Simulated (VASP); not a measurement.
# CaAu5 (F-43m) in VASP: a series of runs

Runs on CaAu5. Level: PBEsol. Tasks: single point, relaxation of cell and atoms.

Program: VASP 6.6.1. These are calculated values, not measurements. Logs are shortened: lines on timing, memory, paths and dates and some standing lists are left out, and cuts for length are marked.

**1. The cell of the first run**

Symmetry: F-43m, No. 216, cubic system. The conventional cell has a = 6.952 Å, b = 6.952 Å, c = 6.952 Å, α = 90.00°, β = 90.00°, γ = 90.00°. Within 3.8 Å of Ca (site symmetry -43m) lie 16 Au at 2.88 to 3.01 Å. Au (site symmetry -43m) has 12 Au at 2.88 Å and 4 Ca at 3.01 Å within 3.8 Å. Au (site symmetry 3m) has 9 Au at 2.46 to 2.88 Å and 3 Ca at 2.88 Å within 3.2 Å.

**2. Single point, PBEsol**

The input, INCAR:

```
SYSTEM = CaAu5
ALGO = Normal
EDIFF = 1E-6
ENCUT = 500
GGA = PS
GGA_COMPAT = .FALSE.
ISIF = 2
ISMEAR = 0
LASPH = .TRUE.
LCHARG = .FALSE.
LREAL = .FALSE.
LWAVE = .FALSE.
NBANDS = 42
NELM = 120
PREC = Accurate
SIGMA = 0.1
```

The input, KPOINTS:

```
k-points
0
G
  10 10 10
  0 0 0
```

The input, POSCAR:

```
CaAu5
1.0
    0.0000000000      3.4759321521      3.4759321521
    3.4759321521      0.0000000000      3.4759321521
    3.4759321521      3.4759321521      0.0000000000
Ca Au
1 5
Direct
    0.0000000000      0.0000000000      0.0000000000
    0.7500000000      0.7500000000      0.7500000000
    0.3751446825      0.8745659525      0.3751446825
    0.3751446825      0.3751446825      0.8745659525
    0.3751446825      0.3751446825      0.3751446825
    0.8745659525      0.3751446825      0.3751446825
```

Potentials or basis: VASP PAW PBE potentials, release 64 (Ca_sv, Au).

On the command line:

```console
$ cat potpaw_PBE.64/Ca_sv/POTCAR potpaw_PBE.64/Au/POTCAR > POTCAR
$ mpirun -np 1 vasp_std > vasp.out
```

OUTCAR:

```text
SYSTEM = CaAu5
   EDIFF = 1E-6
   ENCUT = 500
   GGA = PS
   ISIF = 2
   ISMEAR = 0
   LASPH = .TRUE.
   LREAL = .FALSE.
   NELM = 120
   PREC = Accurate

 ion  position               nearest neighbor table
   1  0.000  0.000  0.000-   3 2.88   4 2.88   6 2.88   3 2.88   5 2.88   6 2.88   4 2.88   5 2.88
                             6 2.88   3 2.88   4 2.88   5 2.88   2 3.01   2 3.01   2 3.01   2 3.01
   2  0.750  0.750  0.750-   3 2.88   4 2.88   5 2.88   4 2.88   5 2.88   6 2.88   3 2.88   5 2.88
                             6 2.88   3 2.88   4 2.88   6 2.88   1 3.01   1 3.01   1 3.01   1 3.01
   3  0.375  0.875  0.375-   4 2.46   5 2.46   6 2.46   4 2.46   5 2.46   6 2.46   2 2.88   2 2.88
                             2 2.88   1 2.88   1 2.88   1 2.88
   4  0.375  0.375  0.875-   3 2.46   5 2.46   6 2.46   5 2.46   3 2.46   6 2.46   2 2.88   2 2.88
                             2 2.88   1 2.88   1 2.88   1 2.88
   5  0.375  0.375  0.375-   3 2.46   4 2.46   6 2.46   4 2.46   3 2.46   6 2.46   2 2.88   2 2.88
                             2 2.88   1 2.88   1 2.88   1 2.88
   6  0.875  0.375  0.375-   3 2.46   4 2.46   5 2.46   5 2.46   4 2.46   3 2.46   2 2.88   2 2.88
                             2 2.88   1 2.88   1 2.88   1 2.88

  LATTYP: Found a face centered cubic cell.
 ALAT       =     6.9518643042

  Lattice vectors:

 A1 = (   0.0000000000,   3.4759321521,   3.4759321521)
 A2 = (   3.4759321521,   0.0000000000,   3.4759321521)
 A3 = (   3.4759321521,   3.4759321521,   0.0000000000)

Analysis of symmetry for initial positions (statically):
=====================================================================
 Subroutine PRICEL returns:
 Original cell was already a primitive cell.

 Routine SETGRP: Setting up the symmetry group for a
 face centered cubic supercell.

 Subroutine GETGRP returns: Found 24 space group operations
 (whereof 24 operations were pure point group operations)
 out of a pool of 48 trial point group operations.

The static configuration has the point symmetry T_d .

Analysis of symmetry for dynamics (positions and initial velocities):
=====================================================================
 Subroutine PRICEL returns:
 Original cell was already a primitive cell.

 Routine SETGRP: Setting up the symmetry group for a
 face centered cubic supercell.

 Subroutine GETGRP returns: Found 24 space group operations
 (whereof 24 operations were pure point group operations)
 out of a pool of 48 trial point group operations.

The dynamic configuration has the point symmetry T_d .

 Subroutine INISYM returns: Found 24 space group operations
 (whereof 24 operations are pure point group operations),
 and found     1 'primitive' translations

----------------------------------------------------------------------------------------

                                     Primitive cell

  volume of cell :      83.9931

  direct lattice vectors                    reciprocal lattice vectors
     0.000000000  3.475932152  3.475932152    -0.143846306  0.143846306  0.143846306
     3.475932152  0.000000000  3.475932152     0.143846306 -0.143846306  0.143846306
     3.475932152  3.475932152  0.000000000     0.143846306  0.143846306 -0.143846306

  length of vectors
     4.915710391  4.915710391  4.915710391     0.249149110  0.249149110  0.249149110

  position of ions in fractional coordinates (direct lattice)
     0.000000000  0.000000000  0.000000000
     0.750000000  0.750000000  0.750000000
     0.375144683  0.874565952  0.375144683
     0.375144683  0.375144683  0.874565952
     0.375144683  0.375144683  0.375144683
     0.874565952  0.375144683  0.375144683

  ion indices of the primitive-cell ions
   primitive index   ion index
                 1           1
                 2           2
                 3           3
                 4           4
                 5           5
                 6           6

----------------------------------------------------------------------------------------

 KPOINTS: k-points

Automatic generation of k-mesh.
 Grid dimensions read from file:
 generate k-points for:   10   10   10

 Generating k-lattice:

  Cartesian coordinates                     Fractional coordinates (reciprocal lattice)
    -0.014384631  0.014384631  0.014384631     0.100000000  0.000000000  0.000000000
     0.014384631 -0.014384631  0.014384631     0.000000000  0.100000000  0.000000000
     0.014384631  0.014384631 -0.014384631     0.000000000  0.000000000  0.100000000

  Length of vectors
     0.024914911  0.024914911  0.024914911

  Shift w.r.t. Gamma in fractional coordinates (k-lattice)
     0.000000000  0.000000000  0.000000000

 Subroutine IBZKPT returns following result:
 ===========================================

 Found     47 irreducible k-points:

 Following reciprocal coordinates:
            Coordinates               Weight
  0.000000  0.000000  0.000000      1.000000
  0.100000  0.000000  0.000000      8.000000
  0.200000  0.000000  0.000000      8.000000
  0.300000  0.000000  0.000000      8.000000
  0.400000  0.000000  0.000000      8.000000
  0.500000  0.000000  0.000000      4.000000
[... 16 lines left out ...]
  0.300000  0.300000  0.000000      6.000000
  0.400000  0.300000  0.000000     24.000000
 [... further k-points ...]
   k-points           NKPTS =     47   k-points in BZ     NKDIM =     47   number of bands    NBANDS=     42
   number of dos      NEDOS =    301   number of ions     NIONS =      6
   total plane-waves  NPLWV =  46656
   dimension x,y,z NGX =    36 NGY =   36 NGZ =   36
   dimension x,y,z NGXF=    72 NGYF=   72 NGZF=   72
   ions per type =               1   5
   NGX,Y,Z   is equivalent  to a cutoff of  12.17, 12.17, 12.17 a.u.
   NGXF,Y,Z  is equivalent  to a cutoff of  24.35, 24.35, 24.35 a.u.
 SYSTEM =  CaAu5
   PREC   = accura    normal or accurate (medium, high low for compatibility)
   ISTART =      0    job   : 0-new  1-cont  2-samecut
   ICHARG =      2    charge: 1-file 2-atom 10-const
   ISPIN  =      1    spin polarized calculation?
   LNONCOLLINEAR =      F non collinear calculations
   LSORBIT =      F    spin-orbit coupling
   LASPH  =      T    aspherical Exc in radial PAW
   ENCUT  =  500.0 eV  36.75 Ry    6.06 a.u.   8.96  8.96  8.96*2*pi/ulx,y,z
   NELM   =    120;   NELMIN=  2; NELMDL= -5     # of ELM steps
   EDIFF  = 0.1E-05   stopping-criterion for ELM
   LREAL  =      F    real-space projection
   EDIFFG = 0.1E-04   stopping-criterion for IOM
   NSW    =      0    number of steps for IOM
   IBRION =     -1    ionic relax: 0-MD 1-quasi-New 2-CG
   NFREE  =      0    steps in history (QN), initial steepest desc. (CG)
   ISIF   =      2    stress and relaxation
   ISYM   =      2    0-nonsym 1-usesym 2-fastsym
   POTIM  = 0.5000    time-step for ionic-motion
   TEBEG  =    0.0;   TEEND  =   0.0 temperature during run
   PSTRESS=    0.0 pullay stress
   NELECT =      65.0000    total number of electrons
   NUPDOWN=      -1.0000    fix difference up-down
   EMIN   =  10.00;   EMAX   =-10.00  energy-range for DOS
   EFERMI =   0.00;   METHOD = LEGACY
   ISMEAR =     0;   SIGMA  =   0.10  broadening in eV -4-tet -1-fermi 0-gaus
   EFERMI_NEDOS =   21; number of points for ismear=-14 and -15
   IALGO  =     38    algorithm
   IMIX   =      4    mixing-type and parameters
     AMIX     =   0.40;   BMIX     =  1.00
     AMIX_MAG =   1.60;   BMIX_MAG =  1.00
  volume/ion in A,a.u.               =      14.00        94.47
  Fermi-wavevector in a.u.,A,eV,Ry     =   1.503020  2.840295 30.736487  2.259068
  Thomas-Fermi vector in A             =   2.614184
   LORBIT       =      0    0 simple, 1 ext, 2 COOP (PROOUT), +10 PAW based schemes
   GGA     = PS    functional components
   LHFCALC =     F    Hartree Fock is set to
   AEXX    =    0.0000 exact exchange contribution
   IVDW    =     0    specifies the selected vdW correction
   LEPSILON=     F    determine dielectric tensor
   LRPA    =     F    only Hartree local field effects (RPA)
 non-spin polarized calculation
 Gauss-broadening in eV      SIGMA  =   0.10
  energy-cutoff  :      500.00
  volume of cell :       83.99
 maximum number of plane-waves:      2162
   NGX = 17   NGY = 17   NGZ = 17

 number of electron      64.9999992 magnetization

 Free energy of the ion-electron system (eV)
  ---------------------------------------------------
  ext. energy  EPLUGINS =         0.00000000
  ---------------------------------------------------
  free energy    TOTEN  =       -17.88872682 eV

  energy without entropy =      -17.87644928  energy(sigma->0) =      -17.88258805

 E-fermi :  12.7959     XC(G=0): -13.7193

 val. band max:       12.7827929375   @ k =   0.5000   0.2000   0.1000
 cond. band min:      12.8364240286   @ k =   0.4000   0.2000   0.1000
 fundamental gap:      0.0536310910
 Fermi energy:        12.7959315893

 k-point     1 :       0.0000    0.0000    0.0000
  band No.  band energies     occupation
      1     -27.3809      2.00000
      2      -8.7364      2.00000
      3      -8.7364      2.00000
      4      -8.7364      2.00000
      5      -0.4945      2.00000
      6       2.1817      2.00000
[... 34 lines left out ...]
     41      20.8921      0.00000
     42      20.8921      0.00000

 k-point     2 :       0.1000    0.0000    0.0000
  band No.  band energies     occupation
      1     -27.3807      2.00000
      2      -8.7409      2.00000
      3      -8.7356      2.00000
      4      -8.7356      2.00000
      5      -0.3755      2.00000
      6       2.2858      2.00000
[... 34 lines left out ...]
     41      20.7527      0.00000
     42      20.7552      0.00000

 k-point     3 :       0.2000    0.0000    0.0000
  band No.  band energies     occupation
      1     -27.3800      2.00000
      2      -8.7518      2.00000
      3      -8.7334      2.00000
      4      -8.7334      2.00000
      5      -0.0446      2.00000
      6       2.5690      2.00000
[... 34 lines left out ...]
     41      20.4439      0.00000
     42      20.4439      0.00000

 k-point     4 :       0.3000    0.0000    0.0000
  band No.  band energies     occupation
      1     -27.3791      2.00000
      2      -8.7643      2.00000
      3      -8.7307      2.00000
      4      -8.7307      2.00000
      5       0.4072      2.00000
      6       2.8889      2.00000
[... 844 lines left out ...]
     41      20.4742      0.00000
     42      20.8773      0.00000

 k-point    23 :       0.3000    0.3000    0.0000
  band No.  band energies     occupation
      1     -27.3785      2.00000
      2      -8.7571      2.00000
      3      -8.7358      2.00000
      4      -8.7358      2.00000
      5       0.8390      2.00000
      6       2.7674      2.00000
[... 34 lines left out ...]
     41      20.4281      0.00000
     42      20.7868      0.00000

 k-point    24 :       0.4000    0.3000    0.0000
  band No.  band energies     occupation
      1     -27.3780      2.00000
      2      -8.7607      2.00000
      3      -8.7361      2.00000
      4      -8.7349      2.00000
      5       1.2893      2.00000
      6       2.8264      2.00000
[... 34 lines left out ...]
     41      20.3366      0.00000
     42      21.0070      0.00000

 [... further k-points ...]

------------------------ aborting loop because EDIFF is reached ----------------------------------------

  FORCE on cell =-STRESS in cart. coord.  units (eV):
  Direction    XX          YY          ZZ          XY          YZ          ZX
  --------------------------------------------------------------------------------------
  -------------------------------------------------------------------------------------
  Total       47.2301767     47.2301767     47.2301767      0.0000000     -0.0000000      0.0000000
  in kB      900.9201186    900.9201186    900.9201186      0.0000000     -0.0000000      0.0000000
  external PRESSURE =     900.9201186 kB  Pullay stress =       0.0000000 kB

 VOLUME and BASIS-vectors are now :
 -----------------------------------------------------------------------------
  energy-cutoff  :      500.00
  volume of cell :       83.99
      direct lattice vectors                 reciprocal lattice vectors
     0.000000000  3.475932152  3.475932152    -0.143846306  0.143846306  0.143846306
     3.475932152  0.000000000  3.475932152     0.143846306 -0.143846306  0.143846306
     3.475932152  3.475932152  0.000000000     0.143846306  0.143846306 -0.143846306

 POSITION                                       TOTAL-FORCE (eV/Angst)
 -----------------------------------------------------------------------------------
      0.00000      0.00000      0.00000         0.000000      0.000000      0.000000
      5.21390      5.21390      5.21390         0.000000      0.000000      0.000000
      4.34391      2.60795      4.34391        -0.000097      0.000097     -0.000097
      4.34391      4.34391      2.60795        -0.000097     -0.000097      0.000097
      2.60795      2.60795      2.60795         0.000097      0.000097      0.000097
      2.60795      4.34391      4.34391         0.000097     -0.000097     -0.000097
 -----------------------------------------------------------------------------------
    total drift:                               -0.000000     -0.000000     -0.000000

  FREE ENERGIE OF THE ION-ELECTRON SYSTEM (eV)
  ---------------------------------------------------
  free  energy   TOTEN  =       -17.8887268164 eV

  energy  without entropy=      -17.8764492764  energy(sigma->0) =      -17.88258805
```

Run time: 3.3 min. Hardware: 1 thread of Oxide Virtual Turin-like, shared host; peak memory 0.25 GiB.

What came out:

```yaml
Free_energy: -17.8887 eV
Pressure: 90.1 GPa
Band_gap_on_the_k_mesh: zero (an odd number of electrons rules out a gap without spin polarisation)
```

Caveat: the cell stands under pressure; the PAW data sets were made with another functional, which shifts forces and pressure a little; spin-orbit coupling is left out, which moves the levels of the heavy elements.

(Part 1 of 2 ends here.)

The gap in the log of VASP goes by the Fermi energy; the results here count the filled bands.